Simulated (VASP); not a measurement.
# ScCl (R-3m) in VASP: notebook, part 2 of 2

VASP 6.6.1.

**4. Single point, r2SCAN**

The input, POSCAR:

```
ScCl
1.0
    1.7365000000      1.0025690000      8.9033330000
   -1.7365000000      1.0025690000      8.9033330000
    0.0000000000     -2.0051370000      8.9033330000
Sc Cl
2 2
Direct
    0.2137000000      0.2137000000      0.2137000000
    0.7863000000      0.7863000000      0.7863000000
    0.3914000000      0.3914000000      0.3914000000
    0.6086000000      0.6086000000      0.6086000000
```

The input, INCAR.step1:

```
SYSTEM = ScCl
PREC     = Accurate       ! precision mode
ENCUT    = 520            ! plane-wave cutoff, eV
ISMEAR   = 1              ! smearing method
SIGMA    = 0.1            ! smearing width, eV
LREAL    = .False.        ! projectors in reciprocal space
LASPH    = .True.         ! aspherical terms in the spheres
NELM     = 80             ! most SCF steps
NBANDS   = 26             ! bands
GGA      = PE             ! functional
ALGO     = Normal         ! electronic algorithm
EDIFF    = 1E-4           ! SCF threshold, eV
LWAVE    = .True.         ! write WAVECAR
LCHARG   = .False.        ! write CHGCAR
```

The input, INCAR.step2:

```
SYSTEM = ScCl
PREC     = Accurate       ! precision mode
ENCUT    = 520            ! plane-wave cutoff, eV
EDIFF    = 1E-6           ! SCF threshold, eV
ISMEAR   = 1              ! smearing method
SIGMA    = 0.1            ! smearing width, eV
LREAL    = .False.        ! projectors in reciprocal space
LASPH    = .True.         ! aspherical terms in the spheres
NELM     = 80             ! most SCF steps
ALGO     = Normal         ! electronic algorithm
ISIF     = 2              ! what is computed and relaxed
LWAVE    = .False.        ! write WAVECAR
LCHARG   = .False.        ! write CHGCAR
METAGGA  = R2SCAN         ! meta-GGA
LMIXTAU  = .True.       
NBANDS   = 26             ! bands
ISTART   = 1
```

The input, KPOINTS:

```
Automatic mesh
0
Gamma
  8 8 8
  0 0 0
```

Potentials or basis: VASP PAW PBE potentials, release 64 (Sc_sv, Cl).

Launch:

```console
$ cat potpaw_PBE.64/Sc_sv/POTCAR potpaw_PBE.64/Cl/POTCAR > POTCAR
$ cp INCAR.step1 INCAR
$ mpirun -np 1 vasp_std > vasp.out
$ cp INCAR.step2 INCAR
$ mpirun -np 1 vasp_std > vasp.out
```

OUTCAR:

```text
SYSTEM = ScCl
   PREC = Accurate
   ENCUT = 520
   EDIFF = 1E-6
   ISMEAR = 1
   LREAL = .False.
   LASPH = .True.
   NELM = 80
   ISIF = 2
   METAGGA = R2SCAN
   ISTART = 1

 ion  position               nearest neighbor table
   1  0.214  0.214  0.214-   4 2.59   4 2.59   4 2.59   2 3.21   2 3.21   2 3.21
   2  0.786  0.786  0.786-   3 2.59   3 2.59   3 2.59   1 3.21   1 3.21   1 3.21
   3  0.391  0.391  0.391-   2 2.59   2 2.59   2 2.59
   4  0.609  0.609  0.609-   1 2.59   1 2.59   1 2.59

  LATTYP: Found a trigonal (rhomboedric) cell.
 ALAT       =     9.1263308815
[... 896 lines left out ...]
  --------------------------------------------------------------------------------------
  -------------------------------------------------------------------------------------
  Total        0.6693130      0.6693129     -0.0500437      0.0000000     -0.0000000      0.0000000
  in kB       11.5304710     11.5304692     -0.8621197      0.0000000     -0.0000000      0.0000000
  external PRESSURE =       7.3996068 kB  Pullay stress =       0.0000000 kB

 VOLUME and BASIS-vectors are now :
 -----------------------------------------------------------------------------
  energy-cutoff  :      520.00
  volume of cell :       93.00
      direct lattice vectors                 reciprocal lattice vectors
     1.736500000  1.002569000  8.903333000     0.287935502  0.166239652  0.037439157
    -1.736500000  1.002569000  8.903333000    -0.287935502  0.166239652  0.037439157
     0.000000000 -2.005137000  8.903333000     0.000000000 -0.332479305  0.037439175

 POSITION                                       TOTAL-FORCE (eV/Angst)
 -----------------------------------------------------------------------------------
      0.00000      0.00000      5.70793         0.000000      0.000000      0.421582
      0.00000      0.00000     21.00207         0.000000     -0.000000     -0.421582
      0.00000      0.00000     10.45429         0.000000      0.000000      0.257091
      0.00000      0.00000     16.25571         0.000000     -0.000000     -0.257091
 -----------------------------------------------------------------------------------
    total drift:                               -0.000000     -0.000000      0.000000

  FREE ENERGIE OF THE ION-ELECTRON SYSTEM (eV)
  ---------------------------------------------------
  free  energy   TOTEN  =       -41.2771641143 eV

  energy  without entropy=      -41.2682184479  energy(sigma->0) =      -41.27418223
```

OUTCAR.step1:

```text
SYSTEM = ScCl
   PREC = Accurate
   ENCUT = 520
   ISMEAR = 1
   LREAL = .False.
   LASPH = .True.
   NELM = 80
[... 925 lines left out ...]
      0.00000      0.00000     21.00207         0.000000     -0.000000     -0.272267
      0.00000      0.00000     10.45429         0.000000      0.000000      0.199320
      0.00000      0.00000     16.25571         0.000000     -0.000000     -0.199320
 -----------------------------------------------------------------------------------
    total drift:                               -0.000000     -0.000000      0.000000

  FREE ENERGIE OF THE ION-ELECTRON SYSTEM (eV)
  ---------------------------------------------------
  free  energy   TOTEN  =       -21.7195975251 eV

  energy  without entropy=      -21.7067128676  energy(sigma->0) =      -21.71530264
```

Wall time 32 min (1 thread of Intel Xeon 6975P-C (Granite Rapids), shared host); peak memory 0.84 GiB.

Results:

```
Free energy            : -41.2772 eV
Pressure               : 0.7 GPa
Largest force          : 0.422 eV/Å
Band gap on the k mesh : zero (bands 18 and 19 overlap by 0.41 eV)
```

Forces on the atoms (eV/Å):
```
Sc   0.000  0.000  0.422
Sc   0.000  0.000 -0.422
Cl   0.000  0.000  0.257
Cl   0.000  0.000 -0.257
```

Stress tensor (GPa, compression positive):
```
 1.15  0.00  0.00
 0.00  1.15  0.00
 0.00  0.00 -0.09
```

Caveat: the PAW data sets were made with another functional, which shifts forces and pressure a little.

**5. Single point, r2SCAN**

POSCAR is that of step 4.

The input, INCAR.step1:

```
ALGO     = Normal         # electronic algorithm
EDIFF    = 1E-4           # SCF threshold, eV
ENCUT    = 520            # plane-wave cutoff, eV
GGA      = PE             # functional
ISMEAR   = 1              # smearing method
LASPH    = T              # aspherical terms in the spheres
LCHARG   = F              # write CHGCAR
LREAL    = F              # projectors in reciprocal space
LWAVE    = T              # write WAVECAR
NBANDS   = 26             # bands
NELM     = 60             # most SCF steps
PREC     = Accurate       # precision mode
SIGMA    = 0.05           # smearing width, eV
```

The input, INCAR.step2:

```
ALGO     = Normal         # electronic algorithm
EDIFF    = 1E-6           # SCF threshold, eV
ENCUT    = 520            # plane-wave cutoff, eV
ISIF     = 2              # what is computed and relaxed
ISMEAR   = 1              # smearing method
ISTART   = 1            
LASPH    = T              # aspherical terms in the spheres
LCHARG   = T              # write CHGCAR
LELF     = T              # ELF
LMIXTAU  = T            
LREAL    = F              # projectors in reciprocal space
LVHAR    = T            
LWAVE    = F              # write WAVECAR
METAGGA  = R2SCAN         # meta-GGA
NBANDS   = 26             # bands
NELM     = 60             # most SCF steps
PREC     = Accurate       # precision mode
SIGMA    = 0.05           # smearing width, eV
```

The input, KPOINTS:

```
k-points
0
Gamma
  8 8 8
```

Launch:

```console
$ cat potpaw_PBE.64/Sc_sv/POTCAR potpaw_PBE.64/Cl/POTCAR > POTCAR
$ cp INCAR.step1 INCAR
$ mpirun -np 1 vasp_std > vasp.out
$ cp INCAR.step2 INCAR
$ mpirun -np 1 vasp_std > vasp.out
```

Run time: 33 min. Hardware: 1 thread of Intel Xeon 6975P-C (Granite Rapids), shared host; peak memory 0.84 GiB.

Results (log left out):

| Item | Value |
| --- | --- |
| Free energy | -41.2748 eV |
| Pressure | 0.7 GPa |
| Largest force | 0.456 eV/Å |
| Band gap on the k mesh | zero (bands 18 and 19 overlap by 0.41 eV) |

Forces on the atoms (eV/Å):
```
Sc   0.000  0.000  0.456
Sc   0.000  0.000 -0.456
Cl   0.000  0.000  0.293
Cl   0.000  0.000 -0.293
```

Stress tensor (GPa, compression positive):
```
 1.22  0.00  0.00
 0.00  1.22  0.00
 0.00  0.00 -0.29
```

Levels at points of the mesh, in eV from the Fermi level:
| k point | band 15 | band 16 | band 17 | band 18 | band 19 | band 20 | band 21 | band 22 |
| --- | --- | --- | --- | --- | --- | --- | --- | --- |
| (0.00, 0.00, 0.00) | -4.05 | -4.05 | -2.40 | 0.26 | 1.64 | 1.64 | 1.80 | 2.04 |
| (0.50, 0.00, 0.00) | -4.69 | -4.56 | -0.58 | -0.41 | -0.06 | 1.22 | 2.18 | 3.39 |
| (0.50, 0.50, 0.00) | -4.71 | -4.54 | -0.63 | -0.31 | -0.15 | 1.29 | 2.13 | 3.39 |
| (0.50, 0.50, 0.50) | -4.08 | -4.08 | -1.98 | -0.03 | 1.62 | 1.62 | 1.83 | 2.07 |

Caveat: the PAW data sets were made with another functional, which shifts forces and pressure a little.

**6. The runs side by side**

```csv
smearing,gap on the mesh (eV),pressure (GPa),largest force (eV/Å)
methfessel-paxton 0.25 eV,none,0.8,0.36
methfessel-paxton 0.15 eV,none,0.8,0.39
methfessel-paxton 0.1 eV,none,0.7,0.42
methfessel-paxton 0.05 eV,none,0.7,0.46
```

Alike in all rows: task single point; level r2SCAN; potentials or basis VASP PAW PBE potentials, release 64 (Sc_sv, Cl); no spin polarisation; cell as given; k mesh 8 × 8 × 8; cutoff (eV) 520.

Caveats: the PAW data sets were made with another functional, which shifts forces and pressure a little.

Total energies depend on the potentials used, so only differences within one code and one set of settings carry meaning.
